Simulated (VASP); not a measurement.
Input:

```xyz
2
Lattice="0.0000 3.3072 3.3072 3.3072 0.0000 3.3072 3.3072 3.3072 0.0000" Properties=species:S:1:pos:R:3 pbc="T T T"
Rb     0.0000     0.0000     0.0000
Cl     3.3072     3.3072     3.3072
```

All values below come from r2SCAN meta-GGA, VASP's PBE PAW potentials (set 64) (plane waves; VASP). Settings: 400 eV cut-off, 8×8×8 Γ-centred mesh, tetrahedra with Blöchl corrections, potentials Rb_sv Cl.

Task: Give the energies of bands 6 to 11 at the high-symmetry points, in eV from the valence-band maximum.

Result: 
```csv
band,Γ,X,U,L,W
6,0.00,-0.33,-0.39,-0.82,-0.42
7,0.00,-0.10,-0.29,-0.32,-0.24
8,0.00,-0.10,-0.21,-0.32,-0.24
9,5.55,6.67,7.42,8.17,8.14
10,8.60,8.84,9.17,8.48,8.14
11,8.60,10.13,9.82,10.85,10.13
```

The gap is direct, 5.55 eV, from the valence maximum at Γ to the conduction minimum at Γ.

Measured: gap 8.50 eV (computed value off by -2.95 eV), as given by Aguado et al., (1998), arXiv:cond-mat/9809176.

The compound is RbCl in the rock salt structure. It was relaxed first.
